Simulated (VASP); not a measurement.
# Results of a VASP single-point calculation on CsGeBr₃ (strained database structure)

POSCAR

```
Cs Ge Br
 1.0000000000000000
     4.1153899294000000   -3.9965284913999999    0.0085188570000000
     4.1153899294000000    3.9965284913999999    0.0085188570000000
    -0.2464404847000000    0.0000000000000000    5.7313021499000003
 Cs  Ge  Br
   1   1   3
Cartesian
  7.2126860699668391 -0.0000000000000001  3.4779629666314436
  2.9949495738462071 -0.0000000000000001  0.7558858415000212
  3.1376976103749015  0.0000000000000001  3.2828975979976391
  5.4293593968505407  2.1127519230585334  0.5858851355097588
  5.4293593968505407 -2.1127519230585334  0.5858851355097588
```

| Property | Result |
| --- | --- |
| gap between bands v and c | 1.42 eV |
| least direct gap | 1.42 eV |
| largest force | 0.26 eV/Å |

Band v is the last that the valence electrons fill when counted band by band, and c is the next. Levels in eV from the top of v:

```tsv
point	v−1	v	c	c+1
Γ	-2.11	-2.06	3.10	4.03
T	-1.77	0.00	1.42	1.65
H_2	-1.77	-0.03	1.45	1.67
H_0	-1.77	-0.03	1.45	1.67
L	-2.22	-1.47	2.36	4.50
S_0	-1.79	-0.72	1.90	2.11
S_2	-1.79	-0.72	1.90	2.11
F	-1.79	-0.72	1.90	2.10
```

Task: Which of these levels of theory gave these results?
A. PBE with spin–orbit coupling
B. PBE0
C. r²SCAN
D. PBE
E. HSE06
F. PBEsol
G. LDA

Result: D.

The INCAR was:

```
ISMEAR = -1
NSW = 0
ENCUT = 520
NELM = 120
PREC = Accurate
NBANDS = 30
ISIF = 2
LCHARG = .FALSE.
IBRION = -1
GGA = PE
LASPH = .TRUE.
LREAL = .FALSE.
EDIFF = 1E-7
SIGMA = 0.02
LWAVE = .FALSE.
```

The PBE single point behind this (5 atoms in its input) took 2.8 min of wall time on one MPI rank of Intel Xeon Platinum 8488C. The command was `mpirun -np 1 vasp_std`. The host was shared, so the time is rough.
